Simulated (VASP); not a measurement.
# SnAs (Fm-3m) in VASP: single point with PBEsol

Aim: the single point of SnAs with PBEsol.

All numbers are computed with VASP 6.6.1; they aren't measurements. Logs are shortened: lines on timing, memory, paths and dates and some standing lists are left out, and cuts for length are marked.

**1. The cell of the first run**

It takes space group Fm-3m (No. 225, cubic). The conventional cell has a = 5.714 Å, b = 5.714 Å, c = 5.714 Å, α = 90.00°, β = 90.00°, γ = 90.00°. Within 3.8 Å of Sn (site symmetry m-3m) lie 6 As at 2.86 Å. As (site symmetry m-3m) has 6 Sn at 2.86 Å within 3.8 Å.

**2. Single point, PBEsol**

POSCAR

```
SnAs
1.0
    0.0000000000      2.8568655974      2.8568655974
    2.8568655974      0.0000000000      2.8568655974
    2.8568655974      2.8568655974      0.0000000000
Sn As
1 1
Direct
    0.0000000000      0.0000000000      0.0000000000
    0.5000000000      0.5000000000      0.5000000000
```

INCAR.step1

```
SYSTEM = SnAs
PREC     = Accurate       ! precision mode
ENCUT    = 400            ! plane-wave cutoff, eV
EDIFF    = 1E-6           ! SCF threshold, eV
ISMEAR   = 0              ! smearing method
SIGMA    = 0.3            ! smearing width, eV
LREAL    = .False.        ! projectors in reciprocal space
LASPH    = .True.         ! aspherical terms in the spheres
NELM     = 120            ! most SCF steps
ALGO     = Normal         ! electronic algorithm
ISIF     = 2              ! what is computed and relaxed
LWAVE    = .False.        ! write WAVECAR
LCHARG   = .True.         ! write CHGCAR
GGA      = PS             ! functional
NBANDS   = 16             ! bands
GGA_COMPAT= .False.      
NEDOS    = 2001           ! points of the DOS
LORBIT   = 11             ! projections on sites
```

KPOINTS.step1

```
Automatic mesh
0
Gamma
  12 12 12
  0 0 0
```

INCAR.step2

```
SYSTEM = SnAs
PREC     = Accurate       ! precision mode
ENCUT    = 400            ! plane-wave cutoff, eV
EDIFF    = 1E-6           ! SCF threshold, eV
ISMEAR   = -5             ! smearing method
SIGMA    = 0.3            ! smearing width, eV
LREAL    = .False.        ! projectors in reciprocal space
LASPH    = .True.         ! aspherical terms in the spheres
NELM     = 120            ! most SCF steps
ALGO     = Normal         ! electronic algorithm
ISIF     = 2              ! what is computed and relaxed
LWAVE    = .False.        ! write WAVECAR
LCHARG   = .False.        ! write CHGCAR
GGA      = PS             ! functional
LORBIT   = 11             ! projections on sites
NBANDS   = 16             ! bands
NEDOS    = 1001           ! points of the DOS
ICHARG   = 11             ! starting density
GGA_COMPAT= .False.
```

KPOINTS.step2

```
Automatic mesh
0
Gamma
  18 18 18
  0 0 0
```

Potentials or basis: VASP PAW PBE potentials, release 64 (Sn_d, As).

Run with:

```bash
$ cat potpaw_PBE.64/Sn_d/POTCAR potpaw_PBE.64/As/POTCAR > POTCAR
$ cp INCAR.step1 INCAR
$ cp KPOINTS.step1 KPOINTS
$ mpirun -np 1 vasp_std > vasp.out
$ cp INCAR.step2 INCAR
$ cp KPOINTS.step2 KPOINTS
$ mpirun -np 1 vasp_std > vasp.out
```

OUTCAR:

```text
SYSTEM = SnAs
   PREC = Accurate
   ENCUT = 400
   EDIFF = 1E-6
   ISMEAR = -5
   LREAL = .False.
   LASPH = .True.
   NELM = 120
   ISIF = 2
   GGA = PS
   LORBIT = 11
   ICHARG = 11

 ion  position               nearest neighbor table
   1  0.000  0.000  0.000-   2 2.86   2 2.86   2 2.86   2 2.86   2 2.86   2 2.86
   2  0.500  0.500  0.500-   1 2.86   1 2.86   1 2.86   1 2.86   1 2.86   1 2.86

  LATTYP: Found a face centered cubic cell.
 ALAT       =     5.7137311948

  Lattice vectors:

 A1 = (   0.0000000000,   2.8568655974,   2.8568655974)
 A2 = (   2.8568655974,   0.0000000000,   2.8568655974)
 A3 = (   2.8568655974,   2.8568655974,   0.0000000000)

Analysis of symmetry for initial positions (statically):
=====================================================================
 Subroutine PRICEL returns:
 Original cell was already a primitive cell.

 Routine SETGRP: Setting up the symmetry group for a
 face centered cubic supercell.

 Subroutine GETGRP returns: Found 48 space group operations
 (whereof 48 operations were pure point group operations)
 out of a pool of 48 trial point group operations.

The static configuration has the point symmetry O_h .

Analysis of symmetry for dynamics (positions and initial velocities):
=====================================================================
 Subroutine PRICEL returns:
 Original cell was already a primitive cell.

 Routine SETGRP: Setting up the symmetry group for a
 face centered cubic supercell.

 Subroutine GETGRP returns: Found 48 space group operations
 (whereof 48 operations were pure point group operations)
 out of a pool of 48 trial point group operations.

The dynamic configuration has the point symmetry O_h .

 Subroutine INISYM returns: Found 48 space group operations
 (whereof 48 operations are pure point group operations),
 and found     1 'primitive' translations

----------------------------------------------------------------------------------------

                                     Primitive cell

  volume of cell :      46.6337

  direct lattice vectors                    reciprocal lattice vectors
     0.000000000  2.856865597  2.856865597    -0.175016984  0.175016984  0.175016984
     2.856865597  0.000000000  2.856865597     0.175016984 -0.175016984  0.175016984
     2.856865597  2.856865597  0.000000000     0.175016984  0.175016984 -0.175016984

  length of vectors
     4.040218074  4.040218074  4.040218074     0.303138308  0.303138308  0.303138308
[... 89 lines left out ...]
   ISIF   =      2    stress and relaxation
   ISYM   =      2    0-nonsym 1-usesym 2-fastsym
   POTIM  = 0.5000    time-step for ionic-motion
   TEBEG  =    0.0;   TEEND  =   0.0 temperature during run
   PSTRESS=    0.0 pullay stress
   NELECT =      19.0000    total number of electrons
   NUPDOWN=      -1.0000    fix difference up-down
   EMIN   =  10.00;   EMAX   =-10.00  energy-range for DOS
   EFERMI =   0.00;   METHOD = LEGACY
   ISMEAR =    -5;   SIGMA  =   0.30  broadening in eV -4-tet -1-fermi 0-gaus
   EFERMI_NEDOS =   21; number of points for ismear=-14 and -15
   IALGO  =     38    algorithm
   IMIX   =      4    mixing-type and parameters
     AMIX     =   0.40;   BMIX     =  1.00
     AMIX_MAG =   1.60;   BMIX_MAG =  1.00
  volume/ion in A,a.u.               =      23.32       157.35
  Fermi-wavevector in a.u.,A,eV,Ry     =   1.213648  2.293463 20.040599  1.472942
  Thomas-Fermi vector in A             =   2.349094
   LORBIT       =     11    0 simple, 1 ext, 2 COOP (PROOUT), +10 PAW based schemes
   GGA     = PS    functional components
   LHFCALC =     F    Hartree Fock is set to
   AEXX    =    0.0000 exact exchange contribution
   IVDW    =     0    specifies the selected vdW correction
   LEPSILON=     F    determine dielectric tensor
   LRPA    =     F    only Hartree local field effects (RPA)
 non-spin polarized calculation
 Fermi weights with tetrahedron method with Bloechl corrections
  energy-cutoff  :      400.00
  volume of cell :       46.63
 maximum number of plane-waves:       877

 number of electron      19.0000006 magnetization

 Free energy of the ion-electron system (eV)
  ---------------------------------------------------
  ext. energy  EPLUGINS =         0.00000000
  ---------------------------------------------------
  free energy    TOTEN  =        -9.54153767 eV

  energy without entropy =       -9.54153767  energy(sigma->0) =       -9.54153767

 E-fermi :   6.9866     XC(G=0): -10.4871

 val. band max:        6.9809836651   @ k =  -0.4444   0.2778   0.1111
 cond. band min:       6.9501880445   @ k =  -0.3889   0.1667   0.0000
 fundamental gap:     -0.0307956206
 Fermi energy:         6.9865525461

 k-point     1 :       0.0000    0.0000    0.0000
  band No.  band energies     occupation
      1     -14.4842      2.00000
      2     -14.4842      2.00000
      3     -14.4693      2.00000
      4     -14.4693      2.00000
      5     -14.4693      2.00000
      6      -6.2535      2.00000
[... 433 lines left out ...]
      3     -14.4677      2.00000
      4     -14.4602      2.00000
      5     -14.4575      2.00000
      6      -5.5379      2.00000
[... 8 lines left out ...]
     15      14.0755      0.00000
     16      15.1421      0.00000

 [... further k-points ...]

------------------------ aborting loop because EDIFF is reached ----------------------------------------

  FORCE on cell =-STRESS in cart. coord.  units (eV):
  Direction    XX          YY          ZZ          XY          YZ          ZX
  --------------------------------------------------------------------------------------
  -------------------------------------------------------------------------------------
  Total        0.0515456      0.0515456      0.0515456      0.0000000     -0.0000000     -0.0000000
  in kB        1.7709340      1.7709340      1.7709340      0.0000000     -0.0000000     -0.0000000
  external PRESSURE =       1.7709340 kB  Pullay stress =       0.0000000 kB

 VOLUME and BASIS-vectors are now :
 -----------------------------------------------------------------------------
  energy-cutoff  :      400.00
  volume of cell :       46.63
      direct lattice vectors                 reciprocal lattice vectors
     0.000000000  2.856865597  2.856865597    -0.175016984  0.175016984  0.175016984
     2.856865597  0.000000000  2.856865597     0.175016984 -0.175016984  0.175016984
     2.856865597  2.856865597  0.000000000     0.175016984  0.175016984 -0.175016984

 POSITION                                       TOTAL-FORCE (eV/Angst)
 -----------------------------------------------------------------------------------
      0.00000      0.00000      0.00000         0.000000      0.000000     -0.000000
      2.85687      2.85687      2.85687        -0.000000     -0.000000      0.000000
 -----------------------------------------------------------------------------------
    total drift:                                0.000000      0.000000      0.000000

  FREE ENERGIE OF THE ION-ELECTRON SYSTEM (eV)
  ---------------------------------------------------
  free  energy   TOTEN  =        -9.5415376720 eV

  energy  without entropy=       -9.5415376720  energy(sigma->0) =       -9.54153767

 total charge

# of ion       s       p       d       tot
------------------------------------------
    1        1.225   0.950  10.016  12.192
    2        1.268   1.441   0.034   2.743
--------------------------------------------------
tot          2.492   2.391  10.050  14.934
```

Run time: 94 s. Hardware: 1 thread of Intel Xeon 8481C, shared host; peak memory 0.23 GiB.

What came out:

```yaml
Valence_electrons_inside_the_program's_atomic_spheres: Sn 12.19; As 2.74
```

Levels at points of the mesh, in eV from the Fermi level:
| k point | band 7 | band 8 | band 9 | band 10 | band 11 | band 12 | band 13 | band 14 |
| --- | --- | --- | --- | --- | --- | --- | --- | --- |
| (0.00, 0.00, 0.00) | -2.65 | -1.10 | -1.10 | -1.10 | 5.48 | 5.48 | 5.48 | 5.99 |
| (0.50, 0.00, 0.00) | -8.55 | -0.62 | -0.62 | 0.83 | 1.34 | 1.34 | 2.39 | 9.80 |
| (0.50, 0.50, 0.00) | -5.89 | -5.56 | -3.34 | -3.34 | 2.65 | 7.55 | 7.55 | 9.08 |

Caveat: so wide a smearing shifts energies and pressures; the PAW data sets were made with another functional, which shifts forces and pressure a little; spin-orbit coupling is left out, which moves the levels of the heavy elements; an odd number of electrons without spin polarisation forces a metal; a magnetic or distorted state may lie lower.
